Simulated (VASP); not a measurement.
A run of VASP 6.6.1:

Contents of INCAR:

```
SYSTEM = NaGa3
PREC = Accurate
ENCUT = 520
EDIFF = 1E-6
ISMEAR = 0
SIGMA = 0.3
LREAL = .FALSE.
LASPH = .TRUE.
NELM = 100
ALGO = Fast
ISIF = 2
LWAVE = .FALSE.
LCHARG = .TRUE.
GGA = RP
LELF = .TRUE.
LVHAR = .TRUE.
NBANDS = 31
```

File KPOINTS:

```
Automatic mesh
0
G
  7 7 7
  0 0 0
```

POSCAR

```
NaGa3
1.0
    4.2753430000      0.0000000000      0.0000000000
    0.0000000000      4.2753430000      0.0000000000
    0.0000000000      0.0000000000      4.2753430000
Na Ga
1 3
Direct
    0.0000000000      0.0000000000      0.0000000000
    0.0000000000      0.5000000000      0.5000000000
    0.5000000000      0.0000000000      0.5000000000
    0.5000000000      0.5000000000      0.0000000000
```

Potentials or basis: VASP PAW PBE potentials, release 64 (Na_pv, Ga_d).

Launch:

```sh
$ cat potpaw_PBE.64/Na_pv/POTCAR potpaw_PBE.64/Ga_d/POTCAR > POTCAR
$ mpirun -np 1 vasp_std > vasp.out
```

Hardware: 1 thread of Intel(R) Xeon(R) Platinum 8488C (Sapphire Rapids) (shared host).

Question: Estimate the wall time of this run.

Answer: Run time: 30 s on 1 thread of Intel(R) Xeon(R) Platinum 8488C (Sapphire Rapids) (shared host), peak memory 0.19 GiB. Counts: scf iterations 13, k points 20.
